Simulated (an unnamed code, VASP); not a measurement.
## TaN in two plane-wave programs

One calculation is typed for both programs; each brings its own data sets. How far apart do they land? The structure shown is the end of the unnamed-code relaxation below.

Method: plane waves, with VASP 6.6.1 beside it; LDA, in the unnamed code.

### Step 1. Starting point

The structure is tetragonal, space group I4/mmm (No. 139). The conventional cell has a = 2.951 Å, b = 2.951 Å, c = 4.437 Å, α = 90.00°, β = 90.00°, γ = 90.00°. N has 6 Ta at 2.09 to 2.22 Å nearest. Nearest to Ta lie 6 N at 2.09 to 2.22 Å. Farther neighbours and most contacts between anions are not listed.

### Step 2. The unnamed code: relaxation, LDA

The unnamed code runs on its PAW soft_1 files.

This run makes the geometry at which the two programs are then compared.

Contents of input.yaml:

```yaml
crystal:
  lattice:
    - [0.0, 2.0868558014, 2.2035994801]
    - [2.0868558014, 0.0, 2.2035994801]
    - [2.0868558014, 2.0868558014, 0.0]
  atoms:
    - { symbol: "N", position: [0.0, 0.0, 0.0] }
    - { symbol: Ta, position: [0.5, 0.5, 0.5] }
  conventional_axes: [[-1, 1, 1], [1, -1, 1], [1, 1, -1]]
kpoints:
  mp_grid: { grid: [16, 16, 16] }
hamiltonian:
  xc: lda
  pseudopotentials: { kind: paw, paw: { folder: soft_1 }, xc_functional: pbe }
scf:
  occupations: { method: methfessel_paxton, width: 0.2 }
output:
  forces: true
  stress: true
  eigenvalues: true
relax:
  adjacent_minimum: "off"
  f_tol: 0.001
  max_steps: 60
  cell: { stress_tol: 0.01, fix: [a, b, gamma] }
```

The run is started by

```
$ dft run input.yaml --threads 4 --pin off --max-ram 10240MiB --backend cpu --events-out ev --progress --plain --runs-dir out
```

Numbers of over 12 decimals in the logs are rounded to 6 here.

The program printed:

```text
Engine: dft, aarch64-unknown-linux-gnu
Pseudopotentials: kind: paw
Pseudopotential: N, paw, valence charge 5, recommended cutoff 420 eV (normal), soft_1/N.paw
Pseudopotential: Ta, paw, valence charge 13, recommended cutoff 420 eV (normal), soft_1/Ta.paw
Functional definition: SPW92
  exchange = slater_x
  correlation = pw_c
Crystal: 2 atoms, lattice volume = 19.193 Å³
Basis set: ecut = 420 eV, 371 PW (Γ)
Bands: 13, of which v1, the nominal top of the filled ones, is band 9 counted from 1 (8 counted from 0)
Symmetry: 16 space group operations
Space group: I4/mmm (ITA 139), of the structure as read, at distance tolerance 2.7e-5 Å
k-points: 349 of 4096
Non-local potential: N, projectors of the file, l = 0: 2, l = 1: 2, l = 2: 1
Non-local potential: Ta, projectors of the file, l = 0: 3, l = 1: 2, l = 2: 2, l = 3: 1
PAW form: soft (Blöchl's): semilocal exchange-correlation on the pseudo side does not see the compensation charge
PAW frozen core: N, regenerated for the run's functional, and the local potential with it (the file was generated under x = pbe(κ = 0.804, μ = 0.219515), c = pbe(β = 0.066725))
PAW frozen core: Ta, regenerated for the run's functional, and the local potential with it (the file was generated under x = pbe(κ = 0.804, μ = 0.219515), c = pbe(β = 0.066725))
PAW one-centre angular grid: N, 110 points (default); XC on 64 Gauss nodes
PAW one-centre angular grid: Ta, 590 points (default); XC on 64 Gauss nodes
Initial density: superposition of atomic densities (chi_scale 0.1, normalization cell, long waves kept (reshape's long-wave potential 0.00 eV rms))
Initial wavefunctions: pseudopotential atomic-orbital guess
Functional: x = slater, c = lda
SCF iter   1: F=—  HF=-10059.442883 eV  |F-HF|=—  |Δ(HF+E_count)|=         —  Δρ=6.24e-2  dr2=7.61e-1  ethr=3.10e-3  ⟨swp⟩=5.0  Hψ=21843  notcnv=0
preconditioner: auto → none  [metal: Δε(μ)=0.002 eV  Ē_g=12.381 eV  σ=0.200 eV  W_gap=0.01  n_scr=8 (ndim 8)  ℏωp=26.8 eV  f_vac=0.000  D(μ)=0.75/eV (n_scr^D=8)  sad-step TF]
SCF iter   2: F=—  HF=-10059.337090 eV  |F-HF|=—  |Δ(HF+E_count)|=   1.06e-1  S|Δr|=    0.00e0  Δρ=3.93e-2  dr2=3.21e-1  ethr=3.10e-3  ⟨swp⟩=1.0  Hψ=7336  notcnv=0  defer=7
SCF iter   3: F=—  HF=-10059.252961 eV  |F-HF|=—  |Δ(HF+E_count)|=   8.41e-2  S|Δr|=    0.00e0  Δρ=2.80e-3  dr2=5.89e-4  ethr=1.78e-3  ⟨swp⟩=5.0  Hψ=34051  notcnv=0  defer=2
automatic band count: the SCF goes on with 17 bands, as 13 were too few: the levels above may hold too much charge
SCF iter   4: F=—  HF=-10059.252269 eV  |F-HF|=—  |Δ(HF+E_count)|=   6.92e-4  S|Δr|=    0.00e0  Δρ=4.86e-4  dr2=4.84e-5  ethr=3.27e-6  ⟨swp⟩=2.6  Hψ=12046  notcnv=0  defer=2
SCF iter   5: F=—  HF=-10059.252253 eV  |F-HF|=—  |Δ(HF+E_count)|=   1.64e-5  S|Δr|=    0.00e0  Δρ=4.67e-5  dr2=2.44e-7  ethr=2.69e-7  ⟨swp⟩=2.2  Hψ=7804  notcnv=0  defer=2
SCF iter   6: F=-10059.252253 eV  HF=-10059.252253 eV  |F-HF|=4.79e-9  |Δ(HF+E_count)|=   5.11e-8  S|Δr|=    0.00e0  Δρ=6.30e-6  dr2=5.98e-9  ethr=5.56e-10  ⟨swp⟩=7.1  Hψ=26261  notcnv=0
SCF 1 converged in 6 iterations: F = -10059.252253 eV  dr2 = 5.98e-9
  greatest PAW one-centre occupation: 0.999 electrons in one spin orbital (limit 2), on the Ta atom at site 1 (counted from 0), in its partial waves of l = 0
relax step   1: F+E_penalty+E_count = -10059.25225286 eV  Δ(F+E_penalty+E_count) = +0.000e0 eV  max|allowed force component| = 1.341e-29 eV/Å  Δτ_max = 0.0000 Å  P = +32.885 GPa  Ω = 19.193 Å³  fix = [a, b, gamma]  reactions: a +47.181, b +47.181 GPa  (6 SCF iters, dr2 threshold 1.00e-7 eV, accepted)
[...]
relax step   4: F+E_penalty+E_count = -10059.25364303 eV  Δ(F+E_penalty+E_count) = +1.878e-6 eV  max|allowed force component| = 1.321e-29 eV/Å  Δτ_max = 0.0000 Å  P = +30.320 GPa  Ω = 19.322 Å³  energy of the carried Pulay correction = -3.112e-4 eV  fix = [a, b, gamma]  reactions: a +45.481, b +45.481 GPa  (3 SCF iters, dr2 threshold 1.73e-9 eV, accepted)
[...]
relax step   5: F+E_penalty+E_count = -10059.25398250 eV  Δ(F+E_penalty+E_count) = -3.395e-4 eV  max|allowed force component| = 1.326e-29 eV/Å  Δτ_max = 0.0000 Å  P = +30.347 GPa  Ω = 19.322 Å³  fix = [a, b, gamma]  reactions: a +45.498, b +45.498 GPa  stress off target by 4.36e-2 GPa on what of the cell is left free  SCF on the basis re-selected at this cell (its energy is not comparable with the rows above)  (5 SCF iters)
[...]
relax step   6: F+E_penalty+E_count = -10059.25397968 eV  Δ(F+E_penalty+E_count) = +2.822e-6 eV  max|allowed force component| = 5.838e-29 eV/Å  Δτ_max = 0.0000 Å  P = +30.323 GPa  Ω = 19.323 Å³  energy of the carried Pulay correction = -3.005e-6 eV  fix = [a, b, gamma]  reactions: a +45.482, b +45.482 GPa  (3 SCF iters, dr2 threshold 4.75e-9 eV, accepted)
[...]
relax step   7: F+E_penalty+E_count = -10059.25398342 eV  Δ(F+E_penalty+E_count) = -3.738e-6 eV  max|allowed force component| = 5.838e-29 eV/Å  Δτ_max = 0.0000 Å  P = +30.323 GPa  Ω = 19.323 Å³  fix = [a, b, gamma]  reactions: a +45.482, b +45.482 GPa  stress off target by 3.29e-3 GPa on what of the cell is left free  SCF on the basis re-selected at this cell (its energy is not comparable with the rows above)  (4 SCF iters)
basis re-selected at this cell: Δ(F+E_penalty+E_count) = -3.738e-6 eV, ΔP = +0.000 GPa vs the last step (what re-selecting the basis moved, of the pressure what is left beyond the Pulay correction that the steps carried, after the strain that the cell walked since its last selection, with what the two solves' SCF thresholds leave and, on support functions, any second-order correction that the steps lacked; it is no m [...]
SCF converged after 4 iterations
Stability not checked: this state was not tested for a lower state beside it, because cold or Methfessel-Paxton smearing, or corrected tetrahedra, fill the levels in a way that the test cannot read (fill_not_monotonic; see scf.lower_state_search)
Free energy (F): -10059.253983 eV
Harris-Foulkes:  -10059.253983 eV  (|F-HF|=0.00e0)
Internal energy: -10059.254910 eV  (E = F + TS)
E sigma→0 (E₀):  -10059.254215 eV
Entropy (-TS):   0.000927 eV (0.464 meV/atom)
Fermi energy:    23.474033 eV
--- Per-component energies (eV) ---
  E_band       = -14.166492
  E_kinetic    = 533.444290
  E_local      = -513.108048  (includes V_loc(G=0)·N_el)
  E_nonlocal   = 31.088201
  E_hartree    = 189.082366
  E_xc         = -381.372047
  E_vxc        = -314.163984  (∫ρ·V_xc dr)
  E_paw        = -8177.515205  (= ΣΔE_a)
  E_vpaw       = -129.592663  (= ΣTr[D̂ρ^β])
  E_aug_tail   = 0.000977  (compensation charges beyond the density's cutoff)
  E_ewald      = -1741.214486
  E_core_change = 0.339041  (= ΣΔE_core)
  E_smearing   = 0.000927  (= −TS)
  E_closure    = -0.000000  (closes the sum)
  Σ components = -10059.253983   (vs F -10059.253983, Δ=0.00e0)
--- Forces (eV/Å), atoms counted from 1 ---
  atom   1  N     -0.00000000     0.00000000     0.00000000
  atom   2  Ta     0.00000000     0.00000000    -0.00000000
  max |Σ_I F_I| component: 9.78e-29 eV/Å
--- Stress (GPa, compression-positive) ---
       45.482342      -0.000000      -0.000000
       -0.000000      45.482342       0.000000
       -0.000000       0.000000       0.003293
  P = ⅓ Tr σ = 30.3227 GPa (303.227 kbar)
--- Band table (eV; the first three rows and the last of 349) ---
  k-point 0: bands = [... 5 lower, 19.2124, 19.5641, 19.5641, 20.5729, 21.4252, 21.4252, 22.6351, 24.0409, ... 4 higher]
  k-point 1: bands = [... 5 lower, 18.7507, 19.0378, 19.1779, 20.8897, 21.5724, 21.6172, 23.0781, 24.5116, ... 4 higher]
  k-point 2: bands = [... 5 lower, 17.7427, 18.1549, 18.3665, 21.4192, 21.9347, 21.9403, 24.1250, 25.6429, ... 4 higher]
  k-point 348: bands = [... 5 lower, 16.3341, 17.4366, 18.9370, 18.9370, 25.9078, 27.6087, 27.6087, 29.0083, ... 4 higher]
--- Relaxed structure (5 steps of the walk, 5 accepted, 2 SCFs on fresh bases) ---
  F+E_penalty+E_count = -10059.25398342 eV   max|allowed force component| = 5.838e-29 eV/Å   (the final SCF, on the basis selected at the relaxed cell)
  cell:  # Å, volume = 19.3228 Å³
    - [0.0, 2.0868558014, 2.218478]
    - [2.0868558014, 0, 2.218478]
    - [2.0868558014, 2.0868558014, 0]
  atoms:
    - { symbol: N, position: [0, 0, 0] }
    - { symbol: Ta, position: [0.500000, 0.500000, 0.5] }
```

Wall time 11 s (4 threads of Arm Neoverse V1, shared host); peak memory 0.42 GiB.

In the SCF lines HF is the Harris–Foulkes energy and dr2 the Hartree energy of the density residual, in eV; the loop may stop once dr2 is under the threshold and the program's other checks hold. Hψ counts applications of the Hamiltonian.

### Step 3. VASP: single point, LDA, pair 1

The same cell, functional (in two slightly different forms), mesh and smearing now go to VASP, with its own data sets.

Lines of VASP's logs that name or quote its potential files are left out.

Contents of INCAR:

```
SYSTEM = TaN
PREC = Accurate
ENCUT = 600
EDIFF = 1E-06
NELM = 120
ISMEAR = 1
SIGMA = 0.2
LREAL = .FALSE.
ALGO = Normal
GGA = CA
NBANDS = 14
LASPH = .TRUE.
LORBIT = 11
LWAVE = .FALSE.
LCHARG = .FALSE.
ISIF = 2
GGA_COMPAT = .FALSE.
KPAR = 2
```

Contents of POSCAR:

```
TaN
1.0
    0.0000000000      2.0868558014      2.2184783862
    2.0868558014      0.0000000000      2.2184783862
    2.0868558014      2.0868558014      0.0000000000
N Ta
1 1
Direct
    0.0000000000      0.0000000000      0.0000000000
    0.5000000000      0.5000000000      0.5000000000
```

Contents of KPOINTS:

```
Automatic mesh
0
Gamma
16 16 16
0 0 0
```

The projector-augmented-wave data sets are N and Ta_pv (LDA family, release 64).

The run is started by

```
$ mpirun -np 2 vasp_std
```

The program printed:

```text
[banner, memory and clock lines left out]
running    2 mpi-ranks, on    1 nodes
 distrk:  each k-point on    1 cores,    2 groups
 distr:  one band on    1 cores,    1 groups

 POSCAR found type information on POSCAR N Ta
 POSCAR found :  2 types and       2 ions
 LDA part: xc-table for (Slater(with rela. corr.)+CA(PZ))
 , standard interpolation
 POSCAR, INCAR and KPOINTS ok, starting setup
 FFT: planning ... GRIDC
 FFT: planning ... GRID_SOFT
 FFT: planning ... GRID
 WAVECAR not read
 entering main loop
       N       E                     dE             d eps       ncg     rms          rms(c)
DAV:   1     0.955804940173E+02    0.95580E+02   -0.98380E+03  9780   0.136E+03
DAV:   2    -0.239719092469E+02   -0.11955E+03   -0.11304E+03 11898   0.334E+02
DAV:   3    -0.269722428107E+02   -0.30003E+01   -0.29719E+01 11110   0.478E+01
DAV:   4    -0.269856012857E+02   -0.13358E-01   -0.13350E-01 11872   0.341E+00
DAV:   5    -0.269856937547E+02   -0.92469E-04   -0.92466E-04 11228   0.250E-01    0.296E+01
DAV:   6    -0.240290474935E+02    0.29566E+01   -0.64384E+00 10852   0.289E+01    0.127E+01
DAV:   7    -0.239484377523E+02    0.80610E-01   -0.40916E-01 12418   0.562E+00    0.832E+00
DAV:   8    -0.239135554612E+02    0.34882E-01   -0.11610E-01 12466   0.287E+00    0.141E+00
DAV:   9    -0.239091424239E+02    0.44130E-02   -0.12100E-02 10846   0.911E-01    0.256E-01
DAV:  10    -0.239090168149E+02    0.12561E-03   -0.61464E-04 12700   0.317E-01    0.786E-02
DAV:  11    -0.239089884435E+02    0.28371E-04   -0.72847E-05 10666   0.926E-02    0.183E-02
DAV:  12    -0.239089877432E+02    0.70034E-06   -0.42062E-06 12154   0.197E-02
   1 F= -.23908988E+02 E0= -.23909291E+02  d E =0.909940E-03
```

Hardware: 2 MPI ranks of AMD EPYC 7R43 (Zen 3), shared host.

From OUTCAR (step 3):

```text
ion  position               nearest neighbor table
   1  0.000  0.000  0.000-   2 2.09   2 2.09   2 2.09   2 2.09   2 2.22   2 2.22
   2  0.500  0.500  0.500-   1 2.09   1 2.09   1 2.09   1 2.09   1 2.22   1 2.22

  LATTYP: Found a body centered tetragonal cell.
 ALAT       =     2.9512597771
 C/A-ratio  =     1.5034111219

 Subroutine GETGRP returns: Found 16 space group operations
 (whereof 16 operations were pure point group operations)

The static configuration has the point symmetry D_4h.

 Found    349 irreducible k-points:

   k-points           NKPTS =    349   k-points in BZ     NKDIM =    349   number of bands    NBANDS=     14

   dimension x,y,z NGX =    24 NGY =   24 NGZ =   24
   dimension x,y,z NGXF=    48 NGYF=   48 NGZF=   48

   ENCUT  =  600.0 eV  44.10 Ry    6.64 a.u.   6.08  6.08  5.89*2*pi/ulx,y,z

   NELECT =      16.0000    total number of electrons

 k-points in reciprocal lattice and weights: Automatic mesh
   0.00000000  0.00000000  0.00000000       0.000
   0.06250000 -0.00000000  0.00000000       0.002
   0.12500000 -0.00000000  0.00000000       0.002
   0.18750000 -0.00000000  0.00000000       0.002
   0.25000000 -0.00000000  0.00000000       0.002
   0.31250000 -0.00000000  0.00000000       0.002
   0.37500000 -0.00000000  0.00000000       0.002
   0.43750000 -0.00000000  0.00000000       0.002
   0.50000000 -0.00000000  0.00000000       0.001
[...]
-0.31250000  0.18750000  0.50000000       0.001
  -0.25000000  0.25000000  0.50000000       0.000

 average (electrostatic) potential at core
       1 -60.0538       2 -33.8636

 E-fermi :  10.4991

 k-point     1 :       0.0000    0.0000    0.0000
  band No.  band energies     occupation
    ...
      7       6.6136      2.00000
      8       7.5796      2.00000
      9       8.4298      2.00000
     10       8.4298      2.00000
     11       9.6408      2.00000
     12      11.0412     -0.00086
     13      13.6772     -0.00000
     14      20.0923      0.00000

 k-point     2 :       0.0625   -0.0000    0.0000
  band No.  band energies     occupation
    ...
      7       6.2202      2.00000
      8       7.9032      2.00000
      9       8.5783      2.00000
     10       8.6270      2.00000
     11      10.0906      2.01390
     12      11.5189     -0.00000
     13      13.9527     -0.00000
     14      20.4275      0.00000

 k-point     3 :       0.1250   -0.0000    0.0000
  band No.  band energies     occupation
    ...
      6       5.1850      2.00000
      7       5.3997      2.00000
      8       8.4350      2.00000
      9       8.9419      2.00000
     10       8.9569      2.00000
     11      11.1481     -0.00004
     12      12.6620     -0.00000
     13      14.6732      0.00000
     14      21.3604      0.00000

  Total        5.8688074      5.8688074      0.2667824      0.0000000     -0.0000000      0.0000000
  in kB      486.6204516    486.6204516     22.1206401      0.0000000     -0.0000000      0.0000000
  external PRESSURE =     331.7871811 kB  Pullay stress =       0.0000000 kB

  energy-cutoff  :      600.00
  volume of cell :       19.32
      direct lattice vectors                 reciprocal lattice vectors
     0.000000000  2.086855801  2.218478386    -0.239594897  0.239594897  0.225379703
     2.086855801  0.000000000  2.218478386     0.239594897 -0.239594897  0.225379703
     2.086855801  2.086855801  0.000000000     0.239594897  0.239594897 -0.225379703

 POSITION                                       TOTAL-FORCE (eV/Angst)
 -----------------------------------------------------------------------------------
      0.00000      0.00000      0.00000        -0.000000     -0.000000     -0.000000
      2.08686      2.08686      2.21848         0.000000      0.000000      0.000000
 -----------------------------------------------------------------------------------
    total drift:                                0.000000     -0.000000     -0.000000

  FREE ENERGIE OF THE ION-ELECTRON SYSTEM (eV)
  ---------------------------------------------------
  free  energy   TOTEN  =       -23.9089877432 eV

  energy  without entropy=      -23.9098976832  energy(sigma->0) =      -23.90929106

 total charge
# of ion       s       p       d       tot
------------------------------------------
    1        1.226   2.589   0.000   3.815
    2        0.303   6.287   2.636   9.226
--------------------------------------------------
tot          1.529   8.876   2.636  13.041

[... 3 further parts left out ...]
```

The run ends at a pressure of 33.18 GPa.

### Step 4. Comparison

Known differences besides the potentials themselves: the two LDA forms differ slightly; the data sets hold 18 valence electrons in the unnamed code (on its PAW soft_1 files) and 16 in VASP; the cutoff is 420 eV in the unnamed code and 600 eV in VASP; VASP's log shows a relativistic correction to its local exchange, the unnamed code's none; the unnamed code's pressure holds a Pulay correction, VASP's none. Total energies have different zeros and are not compared.

The two programs side by side:

```
      quantity  unnamed  VASP  difference
pressure (GPa)   30.32  33.18       -2.86
```

### Step 5. The unnamed code: relaxation, LDA

This run makes the geometry at which the two programs are then compared. The cell compared in this pair holds 19.60 Å³, against 19.32 Å³ for the pair before.

The structure compared here is the end of the unnamed-code relaxation.

Changes to input.yaml since step 2:

```diff
@@ -2,5 +2,5 @@
   lattice:
-    - [0.0, 2.0868558014, 2.2035994801]
-    - [2.0868558014, 0.0, 2.2035994801]
-    - [2.0868558014, 2.0868558014, 0.0]
+    - [0.0, 2.1085938827, 2.1922684095]
+    - [2.1085938827, 0.0, 2.1922684095]
+    - [2.1085938827, 2.1085938827, 0.0]
   atoms:
```

The run is started by

```
$ dft run input.yaml --threads 4 --pin off --max-ram 10240MiB --backend cpu --events-out ev --progress --plain --runs-dir out
```

The program printed:

```text
[...]
Crystal: 2 atoms, lattice volume = 19.494 Å³
Basis set: ecut = 420 eV, 371 PW (Γ)
Bands: 13, of which v1, the nominal top of the filled ones, is band 9 counted from 1 (8 counted from 0)
Symmetry: 16 space group operations
[...]
k-points: 349 of 4096
[...]
k-point 348: bands = [... 5 lower, 16.1313, 17.1754, 18.5527, 18.5527, 25.5059, 27.1867, 27.1867, 28.5654, ... 4 higher]
--- Relaxed structure (5 steps of the walk, 5 accepted, 2 SCFs on fresh bases) ---
[...]
cell:  # Å, volume = 19.5951 Å³
    - [0.0, 2.1085938827, 2.203599]
    - [2.1085938827, 0, 2.203599]
    - [2.1085938827, 2.1085938827, 0]
  atoms:
    - { symbol: N, position: [0, 0, 0] }
    - { symbol: Ta, position: [0.500000, 0.500000, 0.500000] }
[key lines of the parts left out:]
SCF converged after 3 iterations
Free energy (F): -10059.351880 eV
Fermi energy:    23.157245 eV
P = ⅓ Tr σ = 21.6963 GPa (216.963 kbar)
```

The job ended after 11 s (4 threads of Arm Neoverse V1, shared host; peak memory 0.41 GiB).

### Step 6. VASP: single point, LDA, pair 2

The same cell, functional (in two slightly different forms), mesh and smearing now go to VASP, with its own data sets.

INCAR is that of step 3.

Contents of POSCAR:

```
TaN
1.0
    0.0000000000      2.1085938827      2.2035994801
    2.1085938827      0.0000000000      2.2035994801
    2.1085938827      2.1085938827      0.0000000000
N Ta
1 1
Direct
    0.0000000000      0.0000000000      0.0000000000
    0.5000000000      0.5000000000      0.5000000000
```

KPOINTS is that of step 3.

The run is started by

```
$ mpirun -np 2 vasp_std
```

The program printed:

```text
[... set-up lines as in an earlier step ...]
 entering main loop
       N       E                     dE             d eps       ncg     rms          rms(c)
DAV:   1     0.956089231267E+02    0.95609E+02   -0.98241E+03  9788   0.136E+03
DAV:   2    -0.240228245598E+02   -0.11963E+03   -0.11291E+03 11922   0.333E+02
DAV:   3    -0.270585245244E+02   -0.30357E+01   -0.30027E+01 11256   0.477E+01
DAV:   4    -0.270725280901E+02   -0.14004E-01   -0.13986E-01 11576   0.342E+00
[...]
DAV:  10    -0.240130503605E+02    0.14000E-03   -0.55458E-04 12748   0.299E-01    0.866E-02
DAV:  11    -0.240130232051E+02    0.27155E-04   -0.66366E-05 10630   0.882E-02    0.174E-02
DAV:  12    -0.240130226363E+02    0.56883E-06   -0.38503E-06 11902   0.188E-02
   1 F= -.24013023E+02 E0= -.24013212E+02  d E =0.567519E-03
```

Hardware: 2 MPI ranks of AMD EPYC 7R43 (Zen 3), shared host.

Parts of OUTCAR (step 6):

```text
  Total        4.3336972      4.3336972      0.2805307      0.0000000     -0.0000000      0.0000000
  in kB      354.3403439    354.3403439     22.9373060      0.0000000     -0.0000000      0.0000000
  external PRESSURE =     243.8726646 kB  Pullay stress =       0.0000000 kB

 POSITION                                       TOTAL-FORCE (eV/Angst)
 -----------------------------------------------------------------------------------
      0.00000      0.00000      0.00000         0.000000     -0.000000      0.000000
      2.10859      2.10859      2.20360        -0.000000      0.000000     -0.000000
 -----------------------------------------------------------------------------------
    total drift:                                0.000000     -0.000000     -0.000000

  FREE ENERGIE OF THE ION-ELECTRON SYSTEM (eV)
  ---------------------------------------------------
  free  energy   TOTEN  =       -24.0130226363 eV

  energy  without entropy=      -24.0135901548  energy(sigma->0) =      -24.01321181

[... 1 part as in an earlier step ...]

[... 2 further parts left out ...]
[key lines of the parts left out:]
E-fermi :  10.3605
```

The run ends at a pressure of 24.39 GPa.

[end of part 1 of 2]

[Lines on the potential files, build, host, timing and source positions are cut from VASP's logs without a mark.]

[Logs are printed without paths, hosts, clocks, repeated set-up lines and the standing remarks that a program may print on its own settings, such as how far it seeks lower states.]

[Hosts, paths, dates, database ids (printed as entryN), source tags and the programs' standing remarks are cut or masked in the printed files.]

[VASP runs that did not converge can be left out without a line of their own.]
